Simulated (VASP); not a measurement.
# TiW8C8 in VASP: notebook, part 2 of 2

VASP 6.6.1.

### Step 4. Single point, PBE

Contents of INCAR:

```
SYSTEM = TiW8C8
PREC = Accurate
ENCUT = 520
EDIFF = 1E-7
ISMEAR = 0
SIGMA = 0.05
LREAL = Auto
LASPH = .True.
NELM = 80
ALGO = Normal
ISIF = 2
LWAVE = .False.
LCHARG = .False.
GGA = PE
NBANDS = 92
```

Contents of KPOINTS:

```
regular mesh
0
Gamma
  4 4 1
  0 0 0
```

Contents of POSCAR:

```
TiW8C8
1.0
    5.8034000000      0.0000000000      0.0000000000
   -2.9017000000      5.0258920000      0.0000000000
    0.0000000000      0.0000000000     17.2429000000
W C Ti
8 8 1
Direct
    0.0000000000      0.0000000000      0.0579948849
   -0.0016591623      0.0016777121      0.2235891294
    0.0000000000      0.5000000000      0.0579948849
   -0.0016985464      0.4960956184      0.2235887815
    0.5000000000      0.0000000000      0.0579948849
    0.5039271943      0.0017210875      0.2235898254
    0.5000000000      0.5000000000      0.0579948849
    0.5001892962      0.4998316717      0.2238259805
    0.3341006950      0.1680097782      0.1354365565
    0.3326539608      0.1645449206      0.2971886980
    0.3341160739      0.6658869709      0.1354387023
    0.3326026937      0.6674361486      0.2971808107
    0.8334134033      0.1666062462      0.1322246838
    0.8335853564      0.1664401066      0.2887641290
    0.8319985331      0.6658987101      0.1354366725
    0.8354932605      0.6673824268      0.2971881180
    0.1669056614      0.8331279303      0.3557446253
```

The run is started by

```console
$ cat potpaw_PBE.64/W_sv/POTCAR potpaw_PBE.64/C/POTCAR potpaw_PBE.64/Ti_sv/POTCAR > POTCAR
$ mpirun -np 1 vasp_std > vasp.out
```

It took 34 min on 1 thread of Intel Xeon Platinum 8259CL at 2.50GHz (Skylake/Cascade Lake), shared host; peak memory 0.78 GiB.

Results (log left out):

```
Free energy            : -174.1036 eV
Largest force          : 0.210 eV/Å
Band gap on the k mesh : zero (bands 78 and 79 overlap by 0.53 eV)
```

Forces on the atoms (eV/Å):
```
W    0.175 -0.101 -0.054
W    0.001 -0.001 -0.004
W    0.006  0.190 -0.054
W    0.001  0.006 -0.007
W   -0.161 -0.100 -0.054
W   -0.004 -0.003 -0.008
W    0.006 -0.004 -0.060
W   -0.003  0.002  0.010
C    0.002 -0.007 -0.007
C   -0.006  0.013  0.044
C   -0.006  0.004 -0.007
C    0.005 -0.003  0.045
C   -0.002  0.000  0.004
C   -0.002  0.001  0.068
C    0.007  0.003 -0.007
C   -0.015 -0.002  0.044
Ti  -0.004  0.003  0.049
```

Levels at points of the mesh, in eV from the Fermi level:
```
           k point  band 76  band 77  band 78  band 79  band 80  band 81
(0.00, 0.00, 0.00)     0.45     0.45     0.51     0.58     0.58     0.92
(0.50, 0.00, 0.00)    -0.86    -0.60    -0.48     0.02     0.51     1.41
(0.00, 0.50, 0.00)    -0.86    -0.60    -0.48     0.02     0.51     1.41
(0.50, 0.50, 0.00)    -0.86    -0.60    -0.48     0.02     0.51     1.41
```

Caveat: there is no dipole correction, which matters where the two faces differ; spin-orbit coupling is left out, which moves the levels of the heavy elements.

### Step 5. Single point, PBE

Contents of INCAR:

```
PREC = Accurate ; ENCUT = 520
EDIFF = 1E-7 ; ISMEAR = 0
SIGMA = 0.05 ; LREAL = Auto
LASPH = True ; NELM = 80
ALGO = Normal ; ISIF = 2
LWAVE = False ; LCHARG = False
GGA = PE ; NBANDS = 92
```

Contents of KPOINTS:

```
Automatic mesh
0
Gamma
  4 4 1
```

Contents of POSCAR:

```
TiW8C8
1.0
    5.8034000000      0.0000000000      0.0000000000
   -2.9017000000      5.0258920000      0.0000000000
    0.0000000000      0.0000000000     17.2429000000
W C Ti
8 8 1
Direct
    0.0000000000      0.0000000000      0.0579948849
    0.0039271943      0.0017210875      0.2235898254
    0.0000000000      0.5000000000      0.0579948849
    0.0001892962      0.4998316717      0.2238259805
    0.5000000000      0.0000000000      0.0579948849
    0.4983408377      0.0016777121      0.2235891294
    0.5000000000      0.5000000000      0.0579948849
    0.4983014536      0.4960956184      0.2235887815
    0.3334134033      0.1666062462      0.1322246838
    0.3335853564      0.1664401066      0.2887641290
    0.3319985331      0.6658987101      0.1354366725
    0.3354932605      0.6673824268      0.2971881180
    0.8341006950      0.1680097782      0.1354365565
    0.8326539608      0.1645449206      0.2971886980
    0.8341160739      0.6658869709      0.1354387023
    0.8326026937      0.6674361486      0.2971808107
    0.6669056614      0.8331279303      0.3557446253
```

Potentials or basis: VASP PAW PBE potentials, release 64 (W_sv, C, Ti_sv).

The run is started by

```console
$ cat potpaw_PBE.64/W_sv/POTCAR potpaw_PBE.64/C/POTCAR potpaw_PBE.64/Ti_sv/POTCAR > POTCAR
$ mpirun -np 1 vasp_std > vasp.out
```

OUTCAR:

```text
PREC = Accurate
   ENCUT = 520
   EDIFF = 1E-7
   ISMEAR = 0
   LREAL = Auto
   LASPH = True
   NELM = 80
   ISIF = 2
   GGA = PE

 ion  position               nearest neighbor table
   1  0.000  0.000  0.058-   9 2.11  13 2.14  15 2.15   2 2.86   5 2.90   5 2.90   3 2.90   3 2.90
                             7 2.90   7 2.90
   2  0.004  0.002  0.224-  10 2.00  14 2.10  16 2.11  15 2.27  13 2.27   9 2.29  17 2.84   1 2.86
                             8 2.87   6 2.87   4 2.90   4 2.90   6 2.93   8 2.93
   3  0.000  0.500  0.058-  15 2.14  13 2.14  11 2.14   4 2.86   7 2.90   7 2.90   5 2.90   1 2.90
                             1 2.90   5 2.90
   4  0.000  0.500  0.224-  16 2.11  14 2.11  12 2.11  11 2.26  13 2.26  15 2.26   3 2.86   2 2.90
[... 1164 lines left out ...]
  in kB       15.6951654     15.6318803      2.4493023     -0.0631589      0.1573323     -0.3010436
  external PRESSURE =      11.2587827 kB  Pullay stress =       0.0000000 kB

 VOLUME and BASIS-vectors are now :
 -----------------------------------------------------------------------------
  energy-cutoff  :      520.00
  volume of cell :      502.93
      direct lattice vectors                 reciprocal lattice vectors
     5.803400000  0.000000000  0.000000000     0.172312782  0.099484828  0.000000000
    -2.901700000  5.025892000  0.000000000     0.000000000  0.198969656  0.000000000
     0.000000000  0.000000000 17.242900000     0.000000000  0.000000000  0.057994885

 POSITION                                       TOTAL-FORCE (eV/Angst)
 -----------------------------------------------------------------------------------
      0.00000      0.00000      1.00000        -0.161249     -0.100183     -0.053791
      0.01780      0.00865      3.85534        -0.004509     -0.003336     -0.008096
     -1.45085      2.51295      1.00000         0.006455     -0.003521     -0.060267
     -1.44926      2.51210      3.85941        -0.003239      0.001863      0.009703
      2.90170      0.00000      1.00000         0.175435     -0.101131     -0.054458
      2.88720      0.00843      3.85532         0.001437     -0.000529     -0.004385
[... 9 lines left out ...]
      2.89523      3.35446      5.12426         0.004871     -0.003437      0.045255
      1.45283      4.18721      6.13407        -0.004499      0.002561      0.048683
 -----------------------------------------------------------------------------------
    total drift:                               -0.010014      0.005807      0.019631

  FREE ENERGIE OF THE ION-ELECTRON SYSTEM (eV)
  ---------------------------------------------------
  free  energy   TOTEN  =      -174.1035928282 eV

  energy  without entropy=     -174.0802969424  energy(sigma->0) =     -174.09194489
```

OSZICAR:

```text
N       E                     dE             d eps       ncg     rms          rms(c)
DAV:   1     0.189867560029E+04    0.18987E+04   -0.90936E+04  2248   0.163E+03
DAV:   2    -0.578610705676E+02   -0.19565E+04   -0.19104E+04  2088   0.497E+02
DAV:   3    -0.197961958639E+03   -0.14010E+03   -0.13636E+03  2496   0.128E+02
[... 27 lines left out ...]
DAV:  31    -0.174103590600E+03   -0.51270E-05   -0.88016E-07  1592   0.170E-03    0.740E-04
DAV:  32    -0.174103591778E+03   -0.11773E-05   -0.22555E-07  1464   0.885E-04    0.618E-04
DAV:  33    -0.174103592475E+03   -0.69761E-06   -0.12291E-07  1360   0.703E-04    0.301E-04
DAV:  34    -0.174103592738E+03   -0.26242E-06   -0.43951E-08  1296   0.590E-04    0.359E-04
DAV:  35    -0.174103592828E+03   -0.90426E-07   -0.13059E-08  1216   0.354E-04
   1 F= -.17410359E+03 E0= -.17409194E+03  d E =-.232959E-01
```

stdout:

```text
POSCAR found type information on POSCAR W C Ti
 POSCAR found :  3 types and      17 ions
 scaLAPACK will be used
 LDA part: xc-table for (Slater+PW92), standard interpolation
 POSCAR, INCAR and KPOINTS ok, starting setup
 FFT: planning ... GRIDC
 FFT: planning ... GRID_SOFT
 FFT: planning ... GRID
 WAVECAR not read
 entering main loop
```

Wall time 17 min (1 thread of Intel Xeon 6975P-C (Granite Rapids), shared host); peak memory 0.77 GiB.

Results:

```
Free energy            : -174.1036 eV
Largest force          : 0.210 eV/Å
Band gap on the k mesh : zero (bands 78 and 79 overlap by 0.53 eV)
```

Forces on the atoms (eV/Å):
```
W   -0.161 -0.100 -0.054
W   -0.005 -0.003 -0.008
W    0.006 -0.004 -0.060
W   -0.003  0.002  0.010
W    0.175 -0.101 -0.054
W    0.001 -0.001 -0.004
W    0.006  0.190 -0.054
W    0.001  0.006 -0.007
C   -0.002  0.000  0.004
C   -0.002  0.001  0.068
C    0.007  0.003 -0.007
C   -0.015 -0.002  0.044
C    0.002 -0.007 -0.007
C   -0.006  0.013  0.044
C   -0.006  0.004 -0.007
C    0.005 -0.003  0.045
Ti  -0.004  0.003  0.049
```

Caveat: there is no dipole correction, which matters where the two faces differ; spin-orbit coupling is left out, which moves the levels of the heavy elements.
